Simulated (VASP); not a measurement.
# Ti3Ag (P1) in VASP: single point with PBEsol

Aim: the single point of Ti3Ag with PBEsol.

Program: VASP 6.6.1. These are calculated values, not measurements. Logs are shortened: lines on timing, memory, paths and dates and some standing lists are left out, and cuts for length are marked.

## (1) The cell of the first run

The typed cell holds 4 atoms: a = 4.099 Å, b = 4.099 Å, c = 4.099 Å, α = 90.00°, β = 90.00°, γ = 90.00°.

## (2) Single point, PBEsol

The input, INCAR:

```
PREC = Accurate
ENCUT = 520
EDIFF = 1E-6
ISMEAR = 1
SIGMA = 0.15
LREAL = False
LASPH = True
NELM = 100
ALGO = Normal
ISIF = 2
LWAVE = False
LCHARG = False
GGA = PS
NBANDS = 32
```

The input, KPOINTS:

```
regular mesh
0
Gamma
  4 4 4
```

The input, POSCAR:

```
Ti3Ag
1.0
    4.0988100000      0.0000000000      0.0000000000
    0.0000000000      4.0988100000      0.0000000000
    0.0000000000      0.0000000000      4.0988100000
Ti Ag
3 1
Direct
    0.5155500000      0.4862600000      0.9921800000
    0.4967000000      0.0135800000      0.5059200000
    0.9752000000      0.5164500000      0.5172400000
    0.9938600000      0.9905800000      0.9976900000
```

Potentials or basis: VASP PAW PBE potentials, release 64 (Ti_sv, Ag).

The run is started by

```bash
cat potpaw_PBE.64/Ti_sv/POTCAR potpaw_PBE.64/Ag/POTCAR > POTCAR
mpirun -np 1 vasp_std > vasp.out
```

OUTCAR:

```text
PREC = Accurate
   ENCUT = 520
   EDIFF = 1E-6
   ISMEAR = 1
   LREAL = False
   LASPH = True
   NELM = 100
   ISIF = 2
   GGA = PS

 ion  position               nearest neighbor table
   1  0.516  0.486  0.992-   3 2.71   2 2.78   4 2.82   4 2.85   2 2.86   3 2.86   4 2.95   4 2.97

   2  0.497  0.014  0.506-   1 2.78   3 2.83   3 2.85   1 2.86   4 2.87   4 2.88   4 2.92   4 2.93

   3  0.975  0.516  0.517-   1 2.71   4 2.77   2 2.83   2 2.85   1 2.86   4 2.88   4 2.92   4 3.03

   4  0.994  0.991  0.998-   3 2.77   1 2.82   1 2.85   2 2.87   3 2.88   2 2.88   2 2.92   3 2.92
                             2 2.93   1 2.95   1 2.97   3 3.03

  LATTYP: Found a simple cubic cell.
 ALAT       =     4.0988100000

  Lattice vectors:

 A1 = (   4.0988100000,   0.0000000000,   0.0000000000)
 A2 = (   0.0000000000,   4.0988100000,   0.0000000000)
 A3 = (   0.0000000000,   0.0000000000,   4.0988100000)

Analysis of symmetry for initial positions (statically):
=====================================================================
 Subroutine PRICEL returns:
 Original cell was already a primitive cell.

 Routine SETGRP: Setting up the symmetry group for a
 simple cubic supercell.

 Subroutine GETGRP returns: Found  1 space group operations
 (whereof  1 operations were pure point group operations)
 out of a pool of 48 trial point group operations.

The static configuration has the point symmetry C_1 .

Analysis of symmetry for dynamics (positions and initial velocities):
=====================================================================
 Subroutine PRICEL returns:
 Original cell was already a primitive cell.

 Routine SETGRP: Setting up the symmetry group for a
 simple cubic supercell.

 Subroutine GETGRP returns: Found  1 space group operations
 (whereof  1 operations were pure point group operations)
 out of a pool of 48 trial point group operations.

The dynamic configuration has the point symmetry C_1 .

 Subroutine INISYM returns: Found  1 space group operations
 (whereof  1 operations are pure point group operations),
 and found     1 'primitive' translations

----------------------------------------------------------------------------------------

                                     Primitive cell

  volume of cell :      68.8610

  direct lattice vectors                    reciprocal lattice vectors
     4.098810000  0.000000000  0.000000000     0.243973251  0.000000000  0.000000000
     0.000000000  4.098810000  0.000000000     0.000000000  0.243973251  0.000000000
     0.000000000  0.000000000  4.098810000     0.000000000  0.000000000  0.243973251

  length of vectors
     4.098810000  4.098810000  4.098810000     0.243973251  0.243973251  0.243973251

  position of ions in fractional coordinates (direct lattice)
     0.515550000  0.486260000  0.992180000
     0.496700000  0.013580000  0.505920000
     0.975200000  0.516450000  0.517240000
     0.993860000  0.990580000  0.997690000

  ion indices of the primitive-cell ions
   primitive index   ion index
                 1           1
                 2           2
                 3           3
                 4           4

----------------------------------------------------------------------------------------

 KPOINTS: regular mesh

Automatic generation of k-mesh.
 Grid dimensions read from file:
 generate k-points for:    4    4    4

 Generating k-lattice:

  Cartesian coordinates                     Fractional coordinates (reciprocal lattice)
     0.060993313  0.000000000  0.000000000     0.250000000  0.000000000  0.000000000
     0.000000000  0.060993313  0.000000000     0.000000000  0.250000000  0.000000000
     0.000000000  0.000000000  0.060993313     0.000000000  0.000000000  0.250000000

  Length of vectors
     0.060993313  0.060993313  0.060993313

  Shift w.r.t. Gamma in fractional coordinates (k-lattice)
     0.000000000  0.000000000  0.000000000

 Subroutine IBZKPT returns following result:
 ===========================================

 Found     36 irreducible k-points:

 Following reciprocal coordinates:
            Coordinates               Weight
  0.000000  0.000000  0.000000      1.000000
  0.250000  0.000000  0.000000      2.000000
  0.000000  0.250000  0.000000      2.000000
  0.000000  0.000000  0.250000      2.000000
  0.500000  0.000000  0.000000      1.000000
  0.000000  0.500000  0.000000      1.000000
[... 16 lines left out ...]
  0.250000  0.250000  0.250000      2.000000
 -0.250000  0.250000  0.250000      2.000000
 [... further k-points ...]
   k-points           NKPTS =     36   k-points in BZ     NKDIM =     36   number of bands    NBANDS=     32
   number of dos      NEDOS =    301   number of ions     NIONS =      4
   total plane-waves  NPLWV =  27000
   dimension x,y,z NGX =    30 NGY =   30 NGZ =   30
   dimension x,y,z NGXF=    60 NGYF=   60 NGZF=   60
   ions per type =               3   1
   NGX,Y,Z   is equivalent  to a cutoff of  12.17, 12.17, 12.17 a.u.
   NGXF,Y,Z  is equivalent  to a cutoff of  24.34, 24.34, 24.34 a.u.
 SYSTEM =  unknown system
   PREC   = accura    normal or accurate (medium, high low for compatibility)
   ISTART =      0    job   : 0-new  1-cont  2-samecut
   ICHARG =      2    charge: 1-file 2-atom 10-const
   ISPIN  =      1    spin polarized calculation?
   LNONCOLLINEAR =      F non collinear calculations
   LSORBIT =      F    spin-orbit coupling
   LASPH  =      T    aspherical Exc in radial PAW
   ENCUT  =  520.0 eV  38.22 Ry    6.18 a.u.   7.62  7.62  7.62*2*pi/ulx,y,z
   NELM   =    100;   NELMIN=  2; NELMDL= -5     # of ELM steps
   EDIFF  = 0.1E-05   stopping-criterion for ELM
   LREAL  =      F    real-space projection
   EDIFFG = 0.1E-04   stopping-criterion for IOM
   NSW    =      0    number of steps for IOM
   IBRION =     -1    ionic relax: 0-MD 1-quasi-New 2-CG
   NFREE  =      0    steps in history (QN), initial steepest desc. (CG)
   ISIF   =      2    stress and relaxation
   ISYM   =      2    0-nonsym 1-usesym 2-fastsym
   POTIM  = 0.5000    time-step for ionic-motion
   TEBEG  =    0.0;   TEEND  =   0.0 temperature during run
   PSTRESS=    0.0 pullay stress
   NELECT =      47.0000    total number of electrons
   NUPDOWN=      -1.0000    fix difference up-down
   EMIN   =  10.00;   EMAX   =-10.00  energy-range for DOS
   EFERMI =   0.00;   METHOD = LEGACY
   ISMEAR =     1;   SIGMA  =   0.15  broadening in eV -4-tet -1-fermi 0-gaus
   EFERMI_NEDOS =   21; number of points for ismear=-14 and -15
   IALGO  =     38    algorithm
   IMIX   =      4    mixing-type and parameters
     AMIX     =   0.40;   BMIX     =  1.00
     AMIX_MAG =   1.60;   BMIX_MAG =  1.00
  volume/ion in A,a.u.               =      17.22       116.17
  Fermi-wavevector in a.u.,A,eV,Ry     =   1.441395  2.723841 28.267728  2.077619
  Thomas-Fermi vector in A             =   2.560032
   LORBIT       =      0    0 simple, 1 ext, 2 COOP (PROOUT), +10 PAW based schemes
   GGA     = PS    functional components
   LHFCALC =     F    Hartree Fock is set to
   AEXX    =    0.0000 exact exchange contribution
   IVDW    =     0    specifies the selected vdW correction
   LEPSILON=     F    determine dielectric tensor
   LRPA    =     F    only Hartree local field effects (RPA)
 non-spin polarized calculation
 Methfessel and Paxton  Order N= 1 SIGMA  =   0.15
  energy-cutoff  :      520.00
  volume of cell :       68.86
 maximum number of plane-waves:      1871
   NGX = 15   NGY = 15   NGZ = 15

 number of electron      47.0000003 magnetization

 Free energy of the ion-electron system (eV)
  ---------------------------------------------------
  ext. energy  EPLUGINS =         0.00000000
  ---------------------------------------------------
  free energy    TOTEN  =       -27.87582033 eV

  energy without entropy =      -27.87201058  energy(sigma->0) =      -27.87455041

 E-fermi :   8.2450     XC(G=0): -11.8498

 val. band max:        8.2330205449   @ k =  -0.2500   0.0000   0.2500
 cond. band min:       8.2486506249   @ k =  -0.2500   0.2500   0.2500
 fundamental gap:      0.0156300799
 Fermi energy:         8.2449848275

 k-point     1 :       0.0000    0.0000    0.0000
  band No.  band energies     occupation
      1     -48.2873      2.00000
      2     -48.1586      2.00000
      3     -48.1411      2.00000
      4     -24.8173      2.00000
      5     -24.7980      2.00000
      6     -24.7942      2.00000
[... 24 lines left out ...]
     31      11.2953      0.00000
     32      11.4394      0.00000

 k-point     2 :       0.2500    0.0000    0.0000
  band No.  band energies     occupation
      1     -48.2726      2.00000
      2     -48.1670      2.00000
      3     -48.1472      2.00000
      4     -24.7847      2.00000
      5     -24.7631      2.00000
      6     -24.7462      2.00000
[... 24 lines left out ...]
     31      10.9004     -0.00000
     32      11.1433     -0.00000

 k-point     3 :       0.0000    0.2500    0.0000
  band No.  band energies     occupation
      1     -48.2702      2.00000
      2     -48.1768      2.00000
      3     -48.1397      2.00000
      4     -24.7833      2.00000
      5     -24.7594      2.00000
      6     -24.7427      2.00000
[... 24 lines left out ...]
     31      10.8772     -0.00000
     32      11.1912     -0.00000

 k-point     4 :       0.0000    0.0000    0.2500
  band No.  band energies     occupation
      1     -48.2710      2.00000
      2     -48.1655      2.00000
      3     -48.1502      2.00000
      4     -24.7799      2.00000
      5     -24.7645      2.00000
      6     -24.7521      2.00000
[... 24 lines left out ...]
     31      11.0176     -0.00000
     32      11.1798     -0.00000

 k-point     5 :       0.5000    0.0000    0.0000
  band No.  band energies     occupation
      1     -48.2520      2.00000
      2     -48.1850      2.00000
      3     -48.1494      2.00000
      4     -24.7447      2.00000
      5     -24.7165      2.00000
      6     -24.6709      2.00000
[... 584 lines left out ...]
     31      10.5849     -0.00000
     32      10.7400     -0.00000

 k-point    22 :       0.5000    0.0000    0.5000
  band No.  band energies     occupation
      1     -48.2160      2.00000
      2     -48.1875      2.00000
      3     -48.1820      2.00000
      4     -24.8189      2.00000
      5     -24.7065      2.00000
      6     -24.6543      2.00000
[... 24 lines left out ...]
     31      10.5969     -0.00000
     32      10.6184     -0.00000

 k-point    23 :       0.2500    0.2500    0.2500
  band No.  band energies     occupation
      1     -48.2449      2.00000
      2     -48.1810      2.00000
      3     -48.1600      2.00000
      4     -24.8330      2.00000
      5     -24.7184      2.00000
      6     -24.7124      2.00000
[... 24 lines left out ...]
     31      10.6870     -0.00000
     32      10.8299     -0.00000

 k-point    24 :      -0.2500    0.2500    0.2500
  band No.  band energies     occupation
      1     -48.2451      2.00000
      2     -48.1791      2.00000
      3     -48.1617      2.00000
      4     -24.8189      2.00000
      5     -24.7364      2.00000
      6     -24.7176      2.00000
[... 24 lines left out ...]
     31      10.7026     -0.00000
     32      10.7196     -0.00000

 [... further k-points ...]
[... 5 lines left out ...]
  --------------------------------------------------------------------------------------
  -------------------------------------------------------------------------------------
  Total       -2.0111064     -1.9875775     -1.7603228      0.0578925      0.0399811     -0.0029510
  in kB      -46.7920709    -46.2446284    -40.9571308      1.3469745      0.9302337     -0.0686598
  external PRESSURE =     -44.6646100 kB  Pullay stress =       0.0000000 kB

 VOLUME and BASIS-vectors are now :
 -----------------------------------------------------------------------------
  energy-cutoff  :      520.00
  volume of cell :       68.86
      direct lattice vectors                 reciprocal lattice vectors
     4.098810000  0.000000000  0.000000000     0.243973251  0.000000000  0.000000000
     0.000000000  4.098810000  0.000000000     0.000000000  0.243973251  0.000000000
     0.000000000  0.000000000  4.098810000     0.000000000  0.000000000  0.243973251

 POSITION                                       TOTAL-FORCE (eV/Angst)
 -----------------------------------------------------------------------------------
      2.11314      1.99309      4.06676        -0.608031      0.288619      0.373028
      2.03588      0.05566      2.07367        -0.224599     -0.253885     -0.217082
      3.99716      2.11683      2.12007         0.591025     -0.297625     -0.452196
      4.07364      4.06020      4.08934         0.241605      0.262890      0.296250
 -----------------------------------------------------------------------------------
    total drift:                                0.000362      0.000019     -0.000094

  FREE ENERGIE OF THE ION-ELECTRON SYSTEM (eV)
  ---------------------------------------------------
  free  energy   TOTEN  =       -27.8758203260 eV

  energy  without entropy=      -27.8720105843  energy(sigma->0) =      -27.87455041
```

Wall time 36 s (1 thread of Intel Xeon 6975P-C (Granite Rapids), shared host); peak memory 0.21 GiB.

Results:

| Quantity | Value |
| --- | --- |
| Free energy | -27.8758 eV |
| Pressure | -4.5 GPa |
| Largest force | 0.801 eV/Å |
| Band gap on the k mesh | zero (an odd number of electrons rules out a gap without spin polarisation) |

Forces in eV/Å, atoms in the order of the input:
```
Ti  -0.608  0.289  0.373
Ti  -0.225 -0.254 -0.217
Ti   0.591 -0.298 -0.452
Ag   0.242  0.263  0.296
```

Levels at points of the mesh, in eV from the Fermi level:
```csv
k point,band 20,band 21,band 22,band 23,band 24,band 25,band 26,band 27
"(0.00, 0.00, 0.00)",-0.54,-0.53,-0.48,-0.11,-0.09,2.16,2.21,2.22
"(0.50, 0.00, 0.00)",-1.64,-0.65,-0.63,-0.61,0.70,0.79,0.85,0.96
"(0.00, 0.50, 0.00)",-1.63,-0.63,-0.59,-0.58,0.74,0.74,0.78,1.09
"(0.00, 0.00, 0.50)",-1.64,-0.65,-0.63,-0.62,0.69,0.76,0.84,1.14
"(0.50, 0.50, 0.00)",-2.38,-1.21,-0.71,-0.32,-0.15,-0.08,0.93,1.10
"(0.00, 0.50, 0.50)",-2.39,-1.19,-0.69,-0.31,-0.14,-0.11,0.98,1.08
"(0.50, 0.00, 0.50)",-2.39,-1.18,-0.66,-0.35,-0.10,-0.06,0.98,1.06
"(0.50, 0.50, 0.50)",-1.05,-1.03,0.09,0.15,0.17,0.63,0.66,0.74
```

Caveat: the k points lie up to 0.38 Å⁻¹ apart, too coarse for converged energies and pressures of a metal; the PAW data sets were made with another functional, which shifts forces and pressure a little.
